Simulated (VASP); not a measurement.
# Rb3ScCl6 (Fm-3m) in VASP: relaxation of the atoms with r2SCAN

Aim: the relaxation of the atoms of Rb3ScCl6 with r2SCAN.

Everything below comes from runs of VASP 6.6.1. Logs are shortened: lines on timing, memory, paths and dates and some standing lists are left out, and cuts for length are marked.

## 1. The cell of the first run

It takes space group Fm-3m (No. 225, cubic). Conventional cell: a = 11.149 Å, b = 11.149 Å, c = 11.149 Å, α = 90.00°, β = 90.00°, γ = 90.00°. Rb (site symmetry -43m) has 12 Cl at 3.95 Å and 4 Rb at 4.83 Å and 4 Sc at 4.83 Å within 5.2 Å. Within 4.1 Å of Rb (site symmetry m-3m) lie 6 Cl at 3.08 Å. Within 3.3 Å of Sc (site symmetry m-3m) lie 6 Cl at 2.50 Å. Cl (site symmetry 4mm) has 1 Sc at 2.50 Å and 1 Rb at 3.08 Å within 3.3 Å.

## 2. Relaxation of the atoms, r2SCAN

The input, POSCAR:

```
Rb3ScCl6
1.0
    0.0000000000      5.5744683400      5.5744683400
    5.5744683400      0.0000000000      5.5744683400
    5.5744683400      5.5744683400      0.0000000000
Rb Sc Cl
3 1 6
Direct
    0.2500000000      0.2500000000      0.2500000000
    0.7500000000      0.7500000000      0.7500000000
    0.5000000000      0.5000000000      0.5000000000
    0.0000000000      0.0000000000      0.0000000000
    0.2239680000      0.7760320000      0.7760320000
    0.7760320000      0.2239680000      0.7760320000
    0.7760320000      0.2239680000      0.2239680000
    0.2239680000      0.7760320000      0.2239680000
    0.7760320000      0.7760320000      0.2239680000
    0.2239680000      0.2239680000      0.7760320000
```

The input, INCAR.step1:

```
ALGO     = Normal         # electronic algorithm
EDIFF    = 1E-4           # SCF threshold, eV
ENCUT    = 520            # plane-wave cutoff, eV
GGA      = PE             # functional
ISMEAR   = -1             # smearing method
KPAR     = 4            
LASPH    = True           # aspherical terms in the spheres
LCHARG   = False          # write CHGCAR
LREAL    = False          # projectors in reciprocal space
LWAVE    = True           # write WAVECAR
NELM     = 100            # most SCF steps
PREC     = Accurate       # precision mode
SIGMA    = 0.02           # smearing width, eV
```

The input, INCAR.step2:

```
ALGO     = Normal         # electronic algorithm
EDIFF    = 1E-7           # SCF threshold, eV
EDIFFG   = -0.01          # ionic threshold
ENCUT    = 520            # plane-wave cutoff, eV
IBRION   = 2              # ionic algorithm
ISIF     = 2              # what is computed and relaxed
ISMEAR   = -1             # smearing method
ISTART   = 1            
KPAR     = 4            
LASPH    = True           # aspherical terms in the spheres
LCHARG   = False          # write CHGCAR
LMIXTAU  = True         
LREAL    = False          # projectors in reciprocal space
LWAVE    = False          # write WAVECAR
METAGGA  = R2SCAN         # meta-GGA
NELM     = 100            # most SCF steps
NSW      = 50             # ionic steps
PREC     = Accurate       # precision mode
SIGMA    = 0.02           # smearing width, eV
```

The input, KPOINTS:

```
k-points
0
Gamma
  6 6 6
```

Potentials or basis: VASP PAW PBE potentials, release 64 (Rb_sv, Sc_sv, Cl).

Started as:

```sh
$ cat potpaw_PBE.64/Rb_sv/POTCAR potpaw_PBE.64/Sc_sv/POTCAR potpaw_PBE.64/Cl/POTCAR > POTCAR
$ cp INCAR.step1 INCAR
$ mpirun -np 4 vasp_std > vasp.out
$ cp INCAR.step2 INCAR
$ mpirun -np 4 vasp_std > vasp.out
```

OUTCAR:

```text
EDIFF = 1E-7
   EDIFFG = -0.01
   ENCUT = 520
   IBRION = 2
   ISIF = 2
   ISMEAR = -1
   ISTART = 1
   LASPH = True
   LREAL = False
   METAGGA = R2SCAN
   NELM = 100
   NSW = 50
   PREC = Accurate

 ion  position               nearest neighbor table
   1  0.250  0.250  0.250-   6 3.95   7 3.95   9 3.95   5 3.95   8 3.95   9 3.95   5 3.95   6 3.95
                            10 3.95   7 3.95   8 3.95  10 3.95   3 4.83   3 4.83   3 4.83   3 4.83
   2  0.750  0.750  0.750-   5 3.95   6 3.95   9 3.95   7 3.95   8 3.95   9 3.95   6 3.95   7 3.95
                            10 3.95   5 3.95   8 3.95  10 3.95   3 4.83   3 4.83   3 4.83   3 4.83
   3  0.500  0.500  0.500-   5 3.08   6 3.08   7 3.08   8 3.08   9 3.08  10 3.08   1 4.83   1 4.83
                             1 4.83   2 4.83   1 4.83   2 4.83   2 4.83   2 4.83
   4  0.000  0.000  0.000-   5 2.50   6 2.50   7 2.50   8 2.50   9 2.50  10 2.50
   5  0.224  0.776  0.776-   4 2.50   3 3.08   2 3.95   2 3.95   1 3.95   1 3.95
   6  0.776  0.224  0.776-   4 2.50   3 3.08   2 3.95   2 3.95   1 3.95   1 3.95
   7  0.776  0.224  0.224-   4 2.50   3 3.08   1 3.95   2 3.95   2 3.95   1 3.95
   8  0.224  0.776  0.224-   4 2.50   3 3.08   1 3.95   2 3.95   2 3.95   1 3.95
   9  0.776  0.776  0.224-   4 2.50   3 3.08   2 3.95   2 3.95   1 3.95   1 3.95
  10  0.224  0.224  0.776-   4 2.50   3 3.08   1 3.95   2 3.95   2 3.95   1 3.95

  LATTYP: Found a face centered cubic cell.
 ALAT       =    11.1489366800

  Lattice vectors:

 A1 = (   0.0000000000,   5.5744683400,   5.5744683400)
 A2 = (   5.5744683400,   0.0000000000,   5.5744683400)
 A3 = (   5.5744683400,   5.5744683400,   0.0000000000)

Analysis of symmetry for initial positions (statically):
=====================================================================
 Subroutine PRICEL returns:
 Original cell was already a primitive cell.

 Routine SETGRP: Setting up the symmetry group for a
 face centered cubic supercell.

 Subroutine GETGRP returns: Found 48 space group operations
 (whereof 48 operations were pure point group operations)
 out of a pool of 48 trial point group operations.

The static configuration has the point symmetry O_h .

Analysis of symmetry for dynamics (positions and initial velocities):
=====================================================================
 Subroutine PRICEL returns:
 Original cell was already a primitive cell.

 Routine SETGRP: Setting up the symmetry group for a
 face centered cubic supercell.

 Subroutine GETGRP returns: Found 48 space group operations
 (whereof 48 operations were pure point group operations)
 out of a pool of 48 trial point group operations.

The dynamic configuration has the point symmetry O_h .

 Subroutine INISYM returns: Found 48 space group operations
 (whereof 48 operations are pure point group operations),
 and found     1 'primitive' translations

----------------------------------------------------------------------------------------

                                     Primitive cell

  volume of cell :     346.4498

  direct lattice vectors                    reciprocal lattice vectors
     0.000000000  5.574468340  5.574468340    -0.089694652  0.089694652  0.089694652
     5.574468340  0.000000000  5.574468340     0.089694652 -0.089694652  0.089694652
     5.574468340  5.574468340  0.000000000     0.089694652  0.089694652 -0.089694652

  length of vectors
     7.883488729  7.883488729  7.883488729     0.155355695  0.155355695  0.155355695

  position of ions in fractional coordinates (direct lattice)
     0.250000000  0.250000000  0.250000000
     0.750000000  0.750000000  0.750000000
     0.500000000  0.500000000  0.500000000
     0.000000000  0.000000000  0.000000000
     0.223968000  0.776032000  0.776032000
     0.776032000  0.223968000  0.776032000
     0.776032000  0.223968000  0.223968000
     0.223968000  0.776032000  0.223968000
     0.776032000  0.776032000  0.223968000
     0.223968000  0.223968000  0.776032000

  ion indices of the primitive-cell ions
   primitive index   ion index
                 1           1
                 2           2
                 3           3
                 4           4
                 5           5
                 6           6
                 7           7
                 8           8
                 9           9
                10          10

----------------------------------------------------------------------------------------

 KPOINTS: k-points

Automatic generation of k-mesh.
 Grid dimensions read from file:
 generate k-points for:    6    6    6

 Generating k-lattice:

  Cartesian coordinates                     Fractional coordinates (reciprocal lattice)
    -0.014949109  0.014949109  0.014949109     0.166666667  0.000000000  0.000000000
     0.014949109 -0.014949109  0.014949109     0.000000000  0.166666667  0.000000000
     0.014949109  0.014949109 -0.014949109     0.000000000  0.000000000  0.166666667

  Length of vectors
     0.025892616  0.025892616  0.025892616

  Shift w.r.t. Gamma in fractional coordinates (k-lattice)
     0.000000000  0.000000000  0.000000000

 Subroutine IBZKPT returns following result:
 ===========================================

 Found     16 irreducible k-points:

 Following reciprocal coordinates:
            Coordinates               Weight
  0.000000  0.000000  0.000000      1.000000
  0.166667  0.000000  0.000000      8.000000
  0.333333  0.000000  0.000000      8.000000
  0.500000  0.000000  0.000000      4.000000
  0.166667  0.166667  0.000000      6.000000
  0.333333  0.166667  0.000000     24.000000
[... 8 lines left out ...]
 -0.333333  0.333333  0.166667     24.000000
 -0.333333  0.500000  0.166667     12.000000
   k-points           NKPTS =     16   k-points in BZ     NKDIM =     16   number of bands    NBANDS=     48
   number of dos      NEDOS =    301   number of ions     NIONS =     10
   total plane-waves  NPLWV = 216000
   dimension x,y,z NGX =    60 NGY =   60 NGZ =   60
   dimension x,y,z NGXF=   120 NGYF=  120 NGZF=  120
   ions per type =               3   1   6
   NGX,Y,Z   is equivalent  to a cutoff of  12.65, 12.65, 12.65 a.u.
   NGXF,Y,Z  is equivalent  to a cutoff of  25.31, 25.31, 25.31 a.u.
 SYSTEM =  unknown system
   PREC   = accura    normal or accurate (medium, high low for compatibility)
   ISTART =      1    job   : 0-new  1-cont  2-samecut
   ICHARG =      0    charge: 1-file 2-atom 10-const
   ISPIN  =      1    spin polarized calculation?
   LNONCOLLINEAR =      F non collinear calculations
   LSORBIT =      F    spin-orbit coupling
   LASPH  =      T    aspherical Exc in radial PAW
   ENCUT  =  520.0 eV  38.22 Ry    6.18 a.u.  14.66 14.66 14.66*2*pi/ulx,y,z
   NELM   =    100;   NELMIN=  2; NELMDL=  0     # of ELM steps
   EDIFF  = 0.1E-06   stopping-criterion for ELM
   LREAL  =      F    real-space projection
   EDIFFG = -.1E-01   stopping-criterion for IOM
   NSW    =     50    number of steps for IOM
   IBRION =      2    ionic relax: 0-MD 1-quasi-New 2-CG
   NFREE  =      1    steps in history (QN), initial steepest desc. (CG)
   ISIF   =      2    stress and relaxation
   ISYM   =      2    0-nonsym 1-usesym 2-fastsym
   POTIM  = 0.5000    time-step for ionic-motion
   TEBEG  =    0.0;   TEEND  =   0.0 temperature during run
   PSTRESS=    0.0 pullay stress
   NELECT =      80.0000    total number of electrons
   NUPDOWN=      -1.0000    fix difference up-down
   EMIN   =  10.00;   EMAX   =-10.00  energy-range for DOS
   EFERMI =   0.00;   METHOD = LEGACY
   ISMEAR =    -1;   SIGMA  =   0.02  broadening in eV -4-tet -1-fermi 0-gaus
   EFERMI_NEDOS =   21; number of points for ismear=-14 and -15
   IALGO  =     38    algorithm
   IMIX   =      4    mixing-type and parameters
     AMIX     =   0.40;   BMIX     =  1.00
     AMIX_MAG =   1.60;   BMIX_MAG =  1.00
  volume/ion in A,a.u.               =      34.64       233.80
  Fermi-wavevector in a.u.,A,eV,Ry     =   1.004365  1.897974 13.724852  1.008748
  Thomas-Fermi vector in A             =   2.136976
   LORBIT       =      0    0 simple, 1 ext, 2 COOP (PROOUT), +10 PAW based schemes
   METAGGA = R2SCAN    functional components
   LHFCALC =     F    Hartree Fock is set to
   AEXX    =    0.0000 exact exchange contribution
   IVDW    =     0    specifies the selected vdW correction
   LEPSILON=     F    determine dielectric tensor
   LRPA    =     F    only Hartree local field effects (RPA)
 conjugate gradient relaxation of ions
 non-spin polarized calculation
  energy-cutoff  :      520.00
  volume of cell :      346.45
 maximum number of plane-waves:      9377
 NGX is ok and might be reduce to    60
   NGX = 29   NGY = 29   NGZ = 29

--------------------------------------- Ionic step        1  -------------------------------------------

 number of electron      80.0000003 magnetization

 Free energy of the ion-electron system (eV)
  ---------------------------------------------------
  ext. energy  EPLUGINS =         0.00000000
  ---------------------------------------------------
  free energy    TOTEN  =      -112.53521680 eV

  energy without entropy =     -112.53521680  energy(sigma->0) =     -112.53521680

------------------------ aborting loop because EDIFF is reached ----------------------------------------

  FORCE on cell =-STRESS in cart. coord.  units (eV):
  Direction    XX          YY          ZZ          XY          YZ          ZX
  --------------------------------------------------------------------------------------
  -------------------------------------------------------------------------------------
  Total       -1.0106904     -1.0106904     -1.0106904      0.0000000     -0.0000000      0.0000000
  in kB       -4.6739966     -4.6739966     -4.6739966      0.0000000     -0.0000000      0.0000000
  external PRESSURE =      -4.6739966 kB  Pullay stress =       0.0000000 kB
[... 73 lines left out ...]
  energy  without entropy=     -112.5364715353  energy(sigma->0) =     -112.53647154

--------------------------------------- Ionic step        3  -------------------------------------------

 number of electron      80.0000002 magnetization

 Free energy of the ion-electron system (eV)
  ---------------------------------------------------
  ext. energy  EPLUGINS =         0.00000000
  ---------------------------------------------------
  free energy    TOTEN  =      -112.53679406 eV

  energy without entropy =     -112.53679406  energy(sigma->0) =     -112.53679406

 E-fermi :  -1.2475     XC(G=0):  -7.6840

 val. band max:       -1.8315132525   @ k =   0.0000   0.0000   0.0000
 cond. band min:       2.7740195995   @ k =   0.5000   0.5000   0.0000
 fundamental gap:      4.6055328520
 Fermi energy:        -1.2474764219

 k-point     1 :       0.0000    0.0000    0.0000
  band No.  band energies     occupation
      1     -51.7626      2.00000
      2     -29.3964      2.00000
      3     -29.3964      2.00000
      4     -29.3963      2.00000
      5     -27.5507      2.00000
      6     -27.5498      2.00000
[... 842 lines left out ...]
  FREE ENERGIE OF THE ION-ELECTRON SYSTEM (eV)
  ---------------------------------------------------
  free  energy   TOTEN  =      -112.5367940603 eV

  energy  without entropy=     -112.5367940603  energy(sigma->0) =     -112.53679406

 reached required accuracy - stopping structural energy minimisation
```

Wall time 7.1 min (4 MPI ranks of Intel Xeon 6975P-C (Granite Rapids), shared host); peak memory 0.74 GiB.

Results:

- Free energy: -112.5368 eV
- Energy gained by relaxing: 0.2 meV/atom
- Ionic steps: 3
- Pressure after relaxing: -0.4 GPa
- Band gap on the k mesh: 4.61 eV (least direct gap 4.61 eV)

Step by step:
```
step  energy change (eV)  largest force (eV/Å)  pressure (GPa)
   1              0.0000                0.0773           -0.47
   2             -0.0013                0.0353           -0.41
   3             -0.0016                0.0018           -0.36
```

Final structure:
```
CELL_PARAMETERS angstrom
0.00000 5.57447 5.57447
5.57447 0.00000 5.57447
5.57447 5.57447 0.00000
ATOMIC_POSITIONS crystal
Rb 0.25000 0.25000 0.25000
Rb 0.75000 0.75000 0.75000
Rb 0.50000 0.50000 0.50000
Sc 0.00000 0.00000 0.00000
Cl 0.22334 0.77666 0.77666
Cl 0.77666 0.22334 0.77666
Cl 0.77666 0.22334 0.22334
Cl 0.22334 0.77666 0.22334
Cl 0.77666 0.77666 0.22334
Cl 0.22334 0.22334 0.77666
```

Caveat: the PAW data sets were made with another functional, which shifts forces and pressure a little. r2SCAN opens gaps a little over a GGA but as a rule still falls short of measured ones.
